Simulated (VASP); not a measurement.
# B18HN18 (a cell with a defect) in VASP: a series of runs

B18HN18 (a cell with a defect) is run at these levels: PBE; tasks: single point.

All numbers are computed with VASP 6.6.1; they aren't measurements. Logs are shortened: lines on timing, memory, paths and dates and some standing lists are left out, and cuts for length are marked.

## Step 1: The cell of the first run

The cell holds a defect, 37 atoms: a = 7.465 Å, b = 7.465 Å, c = 6.495 Å, α = 90.00°, β = 90.00°, γ = 120.00°.

## Step 2: Single point, PBE

INCAR reads:

```
SYSTEM = B18HN18
PREC     = Accurate       ! precision mode
ENCUT    = 520            ! plane-wave cutoff, eV
EDIFF    = 1E-6           ! SCF threshold, eV
ISMEAR   = -1             ! smearing method
SIGMA    = 0.01           ! smearing width, eV
LREAL    = Auto         
LASPH    = .TRUE.         ! aspherical terms in the spheres
NELM     = 120            ! most SCF steps
ALGO     = Normal         ! electronic algorithm
ISIF     = 2              ! what is computed and relaxed
LWAVE    = .FALSE.        ! write WAVECAR
LCHARG   = .FALSE.        ! write CHGCAR
GGA      = PE             ! functional
NELECT   = 146.0        
NBANDS   = 96             ! bands
GGA_COMPAT= .FALSE.
```

KPOINTS reads:

```
Automatic mesh
0
Gamma
  1 1 1
  0.25 0.25 0.25
```

POSCAR reads:

```
B18HN18
1.0
    7.4650312800      0.0000000000      0.0000000000
   -3.7325156400      6.4649067300      0.0000000000
    0.0000000000      0.0000000000      6.4954828800
B N H
18 18 1
Direct
    0.1615284239      0.1611454029      0.2456714966
    0.1603267114      0.1612657450      0.7543879478
    0.1626154922      0.4947118549      0.2394066813
    0.1604969594      0.4957738965      0.7486239422
    0.1612818404      0.8269339719      0.2447945795
    0.1605918060      0.8301323165      0.7554456059
    0.4959808731      0.1613803638      0.2512144255
    0.4939123981      0.1624527691      0.7604333798
    0.4962100938      0.4959169767      0.2457255341
    0.4949796062      0.4960237067      0.7543380670
    0.4959586178      0.8270581809      0.2445303959
    0.4952416810      0.8301938797      0.7548305631
    0.8302638688      0.1611644287      0.2437661725
    0.8261015009      0.1612150095      0.7550371682
    0.8304027238      0.4959358478      0.2446920467
    0.8262653725      0.4960209225      0.7560423283
    0.8292147507      0.8280589688      0.2925334475
    0.8273990882      0.8290558896      0.7073055360
    0.0496741342      0.2732109021      0.7486310240
    0.2735082441      0.0506718834      0.2512519901
    0.0498326184      0.6065595628      0.7498725022
    0.2734171709      0.3841486202      0.2416531656
    0.0524571760      0.9410807076      0.7540703425
    0.2730344790      0.7171865262      0.2395323071
    0.3831242577      0.2730251299      0.7583861109
    0.6066721217      0.0506434220      0.2497991343
    0.3829787927      0.6064747975      0.7487451033
    0.6068455947      0.3839668697      0.2512184283
    0.3835260908      0.9399934529      0.7602215403
    0.6040854009      0.7161096352      0.2462388139
    0.7163923348      0.2731383566      0.7609948469
    0.9414744285      0.0531504961      0.2458705580
    0.7150467316      0.6040562011      0.7540146115
    0.9401446663      0.3840488508      0.2387831711
    0.7152364715      0.9411710415      0.7526809154
    0.9412799220      0.7159959445      0.2466441725
    0.8287521294      0.8285389448      0.4998758460
```

Potentials or basis: VASP PAW PBE potentials, release 64 (B, N, H).

Launch:

```console
> cat potpaw_PBE.64/B/POTCAR potpaw_PBE.64/N/POTCAR potpaw_PBE.64/H/POTCAR > POTCAR
> mpirun -np 1 vasp_std > vasp.out
```

OUTCAR:

```text
SYSTEM = B18HN18
   PREC = Accurate
   ENCUT = 520
   EDIFF = 1E-6
   ISMEAR = -1
   LREAL = Auto
   LASPH = .TRUE.
   NELM = 120
   ISIF = 2
   GGA = PE
   NELECT = 146.0

 ion  position               nearest neighbor table
   1  0.162  0.161  0.246-  32 1.42  20 1.44  22 1.44
   2  0.160  0.161  0.754-  23 1.42  19 1.44  25 1.44
   3  0.163  0.495  0.239-  22 1.43  34 1.44  24 1.44
   4  0.160  0.496  0.749-  21 1.43  27 1.44  19 1.44
   5  0.161  0.827  0.245-  36 1.42  24 1.43  20 1.45
   6  0.161  0.830  0.755-  23 1.42  29 1.44  21 1.45
[... 8 lines left out ...]
  15  0.830  0.496  0.245-  36 1.42  34 1.43  28 1.45
  16  0.826  0.496  0.756-  33 1.42  31 1.44  21 1.45
  17  0.829  0.828  0.293-  37 1.35  36 1.48  30 1.49  32 1.49
  18  0.827  0.829  0.707-  37 1.35  35 1.48  33 1.49  23 1.49
  19  0.050  0.273  0.749-   4 1.44   2 1.44  14 1.45
  20  0.274  0.051  0.251-   7 1.44   1 1.44   5 1.45
  21  0.050  0.607  0.750-   4 1.43   6 1.45  16 1.45
  22  0.273  0.384  0.242-   3 1.43   9 1.44   1 1.44
  23  0.052  0.941  0.754-   6 1.42   2 1.42  18 1.49
  24  0.273  0.717  0.240-   5 1.43   3 1.44  11 1.44
[... 10 lines left out ...]
  35  0.715  0.941  0.753-  12 1.42  14 1.42  18 1.48
  36  0.941  0.716  0.247-   5 1.42  15 1.42  17 1.48
  37  0.829  0.829  0.500-  17 1.35  18 1.35

  LATTYP: Found a hexagonal cell.
 ALAT       =     7.4650312800
 C/A-ratio  =     0.8701213212

  Lattice vectors:

 A1 = (   7.4650312800,   0.0000000000,   0.0000000000)
 A2 = (  -3.7325156400,   6.4649067300,   0.0000000000)
 A3 = (   0.0000000000,   0.0000000000,   6.4954828800)

Analysis of symmetry for initial positions (statically):
=====================================================================
 Subroutine PRICEL returns:
 Original cell was already a primitive cell.

 Routine SETGRP: Setting up the symmetry group for a
 hexagonal supercell.

 Subroutine GETGRP returns: Found  1 space group operations
 (whereof  1 operations were pure point group operations)
 out of a pool of 24 trial point group operations.

The static configuration has the point symmetry C_1 .

Analysis of symmetry for dynamics (positions and initial velocities):
=====================================================================
 Subroutine PRICEL returns:
 Original cell was already a primitive cell.

 Routine SETGRP: Setting up the symmetry group for a
 hexagonal supercell.

 Subroutine GETGRP returns: Found  1 space group operations
 (whereof  1 operations were pure point group operations)
 out of a pool of 24 trial point group operations.

The dynamic configuration has the point symmetry C_1 .

 Subroutine INISYM returns: Found  1 space group operations
 (whereof  1 operations are pure point group operations),
 and found     1 'primitive' translations

----------------------------------------------------------------------------------------

                                     Primitive cell

  volume of cell :     313.4768

  direct lattice vectors                    reciprocal lattice vectors
     7.465031280  0.000000000  0.000000000     0.133957912  0.077340636  0.000000000
    -3.732515640  6.464906730  0.000000000     0.000000000  0.154681273  0.000000000
     0.000000000  0.000000000  6.495482880     0.000000000  0.000000000  0.153953142

  length of vectors
     7.465031280  7.465031281  6.495482880     0.154681273  0.154681273  0.153953142

  position of ions in fractional coordinates (direct lattice)
     0.161528424  0.161145403  0.245671497
     0.160326711  0.161265745  0.754387948
     0.162615492  0.494711855  0.239406681
     0.160496959  0.495773896  0.748623942
     0.161281840  0.826933972  0.244794580
     0.160591806  0.830132316  0.755445606
[... 29 lines left out ...]
     0.941279922  0.715995945  0.246644172
     0.828752129  0.828538945  0.499875846

  ion indices of the primitive-cell ions
   primitive index   ion index
                 1           1
                 2           2
                 3           3
                 4           4
                 5           5
                 6           6
[... 29 lines left out ...]
                36          36
                37          37

----------------------------------------------------------------------------------------

 KPOINTS: Automatic mesh

Automatic generation of k-mesh.
 Grid dimensions read from file:
 generate k-points for:    1    1    1

 Generating k-lattice:

  Cartesian coordinates                     Fractional coordinates (reciprocal lattice)
     0.133957912  0.077340636  0.000000000     1.000000000  0.000000000  0.000000000
     0.000000000  0.154681273  0.000000000     0.000000000  1.000000000  0.000000000
     0.000000000  0.000000000  0.153953142     0.000000000  0.000000000  1.000000000

  Length of vectors
     0.154681273  0.154681273  0.153953142

  Shift w.r.t. Gamma in fractional coordinates (k-lattice)
     0.250000000  0.250000000  0.250000000

[... 56 lines left out ...]
   GGA     = PE    functional components
   LHFCALC =     F    Hartree Fock is set to
   AEXX    =    0.0000 exact exchange contribution
   IVDW    =     0    specifies the selected vdW correction
   LEPSILON=     F    determine dielectric tensor
   LRPA    =     F    only Hartree local field effects (RPA)
 non-spin polarized calculation
  energy-cutoff  :      520.00
  volume of cell :      313.48
 maximum number of plane-waves:      8452
   NGX = 27   NGY = 27   NGZ = 25

 number of electron     146.0000000 magnetization

 Free energy of the ion-electron system (eV)
  ---------------------------------------------------
  ext. energy  EPLUGINS =         0.00000000
  ---------------------------------------------------
  free energy    TOTEN  =      -313.89759705 eV

  energy without entropy =     -313.89759705  energy(sigma->0) =     -313.89759705

 E-fermi :   3.6919     XC(G=0): -10.3708

 val. band max:        3.4321617511   @ k =   0.5000  -0.2500   0.2500
 cond. band min:       6.8661147973   @ k =  -0.2500  -0.2500   0.2500
 fundamental gap:      3.4339530462
 Fermi energy:         3.6918658916

 k-point     1 :       0.2500    0.2500    0.2500
  band No.  band energies     occupation
      1     -14.9316      2.00000
      2     -14.6915      2.00000
      3     -14.4484      2.00000
      4     -14.3206      2.00000
      5     -14.2270      2.00000
      6     -14.0789      2.00000
[... 77 lines left out ...]
     84       9.7010      0.00000
     85       9.8148      0.00000

 k-point     2 :      -0.2500    0.5000    0.2500
  band No.  band energies     occupation
      1     -14.9327      2.00000
      2     -14.6924      2.00000
      3     -14.4471      2.00000
      4     -14.3214      2.00000
      5     -14.2259      2.00000
      6     -14.0794      2.00000
[... 77 lines left out ...]
     84       9.7236      0.00000
     85       9.8195      0.00000

 k-point     3 :       0.5000    0.2500    0.2500
  band No.  band energies     occupation
      1     -14.9329      2.00000
      2     -14.6925      2.00000
      3     -14.4464      2.00000
      4     -14.3222      2.00000
      5     -14.2249      2.00000
      6     -14.0802      2.00000
[... 77 lines left out ...]
     84       9.7190      0.00000
     85       9.8224      0.00000

 k-point     4 :      -0.2500   -0.2500    0.2500
  band No.  band energies     occupation
      1     -14.9316      2.00000
      2     -14.6914      2.00000
      3     -14.4485      2.00000
      4     -14.3206      2.00000
      5     -14.2270      2.00000
      6     -14.0789      2.00000
[... 77 lines left out ...]
     84       9.7028      0.00000
     85       9.8107      0.00000

 k-point     5 :       0.2500    0.5000    0.2500
  band No.  band energies     occupation
      1     -14.9327      2.00000
      2     -14.6925      2.00000
      3     -14.4467      2.00000
      4     -14.3218      2.00000
      5     -14.2258      2.00000
      6     -14.0794      2.00000
[... 77 lines left out ...]
     84       9.7266      0.00000
     85       9.8240      0.00000

 k-point     6 :       0.5000   -0.2500    0.2500
  band No.  band energies     occupation
      1     -14.9328      2.00000
      2     -14.6927      2.00000
      3     -14.4459      2.00000
      4     -14.3225      2.00000
      5     -14.2248      2.00000
      6     -14.0802      2.00000
[... 77 lines left out ...]
     84       9.7275      0.00000
     85       9.8201      0.00000
 [bands above 85 left out]

------------------------ aborting loop because EDIFF is reached ----------------------------------------

  FORCE on cell =-STRESS in cart. coord.  units (eV):
  Direction    XX          YY          ZZ          XY          YZ          ZX
  --------------------------------------------------------------------------------------
  -------------------------------------------------------------------------------------
  Total       31.7214342     30.4231877     16.6086379     -0.9612136      0.0443860     -0.0455009
  in kB      162.1280126    155.4926845     84.8866238     -4.9127557      0.2268564     -0.2325550
  external PRESSURE =     134.1691070 kB  Pullay stress =       0.0000000 kB

 VOLUME and BASIS-vectors are now :
 -----------------------------------------------------------------------------
  energy-cutoff  :      520.00
  volume of cell :      313.48
      direct lattice vectors                 reciprocal lattice vectors
     7.465031280  0.000000000  0.000000000     0.133957912  0.077340636  0.000000000
    -3.732515640  6.464906730  0.000000000     0.000000000  0.154681273  0.000000000
     0.000000000  0.000000000  6.495482880     0.000000000  0.000000000  0.153953142

 POSITION                                       TOTAL-FORCE (eV/Angst)
 -----------------------------------------------------------------------------------
      0.60434      1.04179      1.59576        -0.167679      0.136754     -0.024404
      0.59492      1.04257      4.90011         0.162885     -0.107087      0.012648
     -0.63259      3.19827      1.55506        -0.184992      0.106735     -0.000820
     -0.65237      3.20513      4.86267         0.165403     -0.108838     -0.001330
     -1.88257      5.34605      1.59006        -0.187517      0.149974      0.008147
     -1.89966      5.36673      4.90698         0.178605     -0.095152      0.012605
[... 29 lines left out ...]
      4.35422      4.62885      1.60207         0.146445     -0.094228     -0.036948
      3.09413      5.35643      3.24693        -0.005515      0.000515      0.004707
 -----------------------------------------------------------------------------------
    total drift:                                0.000688     -0.000896     -0.000984

  FREE ENERGIE OF THE ION-ELECTRON SYSTEM (eV)
  ---------------------------------------------------
  free  energy   TOTEN  =      -313.8975970463 eV

  energy  without entropy=     -313.8975970463  energy(sigma->0) =     -313.89759705
```

Wall time 6.5 min (1 thread of AMD EPYC 9R14 (Zen 4), shared host); peak memory 0.39 GiB.

What came out:

| Quantity | Value |
| --- | --- |
| Free energy | -313.8976 eV |
| Largest force | 0.277 eV/Å |

Forces in eV/Å, atoms in the order of the input:
```
B   -0.168  0.137 -0.024
B    0.163 -0.107  0.013
B   -0.185  0.107 -0.001
B    0.165 -0.109 -0.001
B   -0.188  0.150  0.008
B    0.179 -0.095  0.013
B   -0.162  0.114  0.002
B    0.189 -0.102  0.003
B   -0.165  0.108 -0.014
B    0.170 -0.135  0.020
B   -0.178  0.097 -0.015
B    0.184 -0.142 -0.006
B   -0.156  0.103  0.014
B    0.197 -0.094 -0.006
B   -0.193  0.100 -0.003
B    0.147 -0.103 -0.015
B   -0.151  0.096  0.009
B    0.145 -0.078 -0.010
N   -0.136  0.103  0.010
N    0.160 -0.117 -0.005
N   -0.160  0.091 -0.005
N    0.176 -0.143 -0.034
N   -0.172  0.128 -0.014
N    0.251 -0.114  0.013
N   -0.180  0.144  0.034
N    0.169 -0.094  0.009
N   -0.159  0.114  0.001
N    0.136 -0.108 -0.005
N   -0.255  0.108 -0.011
N    0.172 -0.131  0.010
N   -0.199  0.125 -0.021
N    0.123 -0.084  0.014
N   -0.121  0.069 -0.013
N    0.197 -0.128  0.023
N   -0.137  0.084  0.040
N    0.146 -0.094 -0.037
H   -0.006  0.001  0.005
```

Caveat: the k points lie up to 0.97 Å⁻¹ apart; the cell carries a net charge on a neutralising background, which shifts energy and pressure; the cell is charged against a uniform background, so pressure and absolute levels hang on convention.

## Step 3: Single point, PBE

INCAR reads:

```
  ALGO = Normal
  EDIFF = 1E-6
  ENCUT = 520
  GGA = PE
  GGA_COMPAT = F
  ISIF = 2
  ISMEAR = -1
  LASPH = T
  LCHARG = F
  LREAL = Auto
  LWAVE = F
  NBANDS = 96
  NELECT = 146.0
  NELM = 120
  PREC = Accurate
  SIGMA = 0.01
```

KPOINTS is that of step 2.

POSCAR reads:

```
B18HN18
1.0
    7.4650312800      0.0000000000      0.0000000000
   -3.7325156400      6.4649067300      0.0000000000
    0.0000000000      0.0000000000      6.4954828800
B N H
18 18 1
Direct
    0.1628425366      0.1625270161      0.2453834502
    0.1616645613      0.1626637543      0.7542138268
    0.1626053234      0.4936581660      0.2442665202
    0.1619045745      0.4968345460      0.7550083790
    0.1626837812      0.8280039022      0.2509644056
    0.1605773901      0.8290602206      0.7605126657
    0.4970474320      0.1625680066      0.2445853571
    0.4929227733      0.1626465847      0.7560467929
    0.4958154892      0.4947036568      0.2924286054
    0.4940568074      0.4957622954      0.7072702807
    0.4969408123      0.8277813159      0.2435800431
    0.4928240468      0.8278877366      0.7551440117
    0.8292577079      0.1613653597      0.2392538059
    0.8272023542      0.1624476646      0.7487387912
    0.8279484524      0.4936167115      0.2446477082
    0.8272344435      0.4967561226      0.7555498322
    0.8282000686      0.8277737365      0.2454100841
    0.8270073635      0.8279115575      0.7543620837
    0.0496710308      0.2731505765      0.7487755860
    0.2734992853      0.0505631425      0.2509045178
    0.0501556203      0.6066249930      0.7603417777
    0.2707169851      0.3826828605      0.2458433083
    0.0498031996      0.9396958462      0.7583385394
    0.2733534972      0.7172214842      0.2497403242
    0.3817422084      0.2707403329      0.7538344863
    0.6067726700      0.0506366161      0.2386818699
    0.3819310335      0.6078335178      0.7529934403
    0.6079192011      0.3826180490      0.2466620311
    0.3830618219      0.9397939141      0.7610918374
    0.6081272525      0.7197062841      0.2457002858
    0.7165012871      0.2732030134      0.7500381557
    0.9400444883      0.0507516989      0.2413934466
    0.7191493230      0.6077646846      0.7539267042
    0.9396802431      0.3838080120      0.2394254636
    0.7163569981      0.9398887337      0.7487326331
    0.9401982880      0.7173019184      0.2509243778
    0.4950540518      0.4953302706      0.4998992469
```

Potentials or basis: VASP PAW PBE potentials, release 64 (B, N, H).

Launch:

```console
> cat potpaw_PBE.64/B/POTCAR potpaw_PBE.64/N/POTCAR potpaw_PBE.64/H/POTCAR > POTCAR
> mpirun -np 1 vasp_std > vasp.out
```

Run time: 6.4 min. Hardware: 1 thread of AMD EPYC 9R14 (Zen 4), shared host; peak memory 0.39 GiB.

Results (log left out):

* Free energy: -313.8983 eV
* Largest force: 0.268 eV/Å

Forces in eV/Å, atoms in the order of the input:
```
B   -0.161  0.098 -0.014
B    0.168 -0.126  0.025
B   -0.178  0.096 -0.009
B    0.185 -0.133 -0.006
B   -0.164  0.107  0.003
B    0.179 -0.090  0.000
B   -0.188  0.094 -0.004
B    0.147 -0.092 -0.015
B   -0.144  0.082  0.005
B    0.148 -0.079 -0.007
B   -0.149  0.093  0.021
B    0.185 -0.098  0.000
B   -0.180  0.093  0.000
B    0.159 -0.109 -0.003
B   -0.185  0.133  0.012
B    0.174 -0.088  0.006
B   -0.170  0.127 -0.023
B    0.160 -0.099  0.011
N   -0.156  0.108  0.000
N    0.130 -0.102 -0.002
N   -0.244  0.106 -0.009
N    0.173 -0.120  0.017
N   -0.171  0.133  0.034
N    0.162 -0.087  0.004
N   -0.118  0.059 -0.009
N    0.198 -0.115  0.022
N   -0.144  0.086  0.034
N    0.145 -0.085 -0.031
N   -0.194  0.116 -0.025
N    0.118 -0.063  0.012
N   -0.159  0.089 -0.006
N    0.174 -0.136 -0.034
N   -0.173  0.117 -0.013
N    0.246 -0.107  0.009
N   -0.127  0.100  0.005
N    0.158 -0.109 -0.002
H   -0.001 -0.001 -0.007
```

Levels at points of the mesh, in eV from the Fermi level:
```
           k point  band 69  band 70  band 71  band 72  band 73  band 74  band 75  band 76  band 77  band 78
(0.25, 0.25, 0.25)    -1.86    -1.81    -1.70    -1.68    -0.27     3.17     3.37     3.76     4.31     4.36
```

Caveat: the k points lie up to 0.97 Å⁻¹ apart; the cell carries a net charge on a neutralising background, which shifts energy and pressure; the cell is charged against a uniform background, so pressure and absolute levels hang on convention.
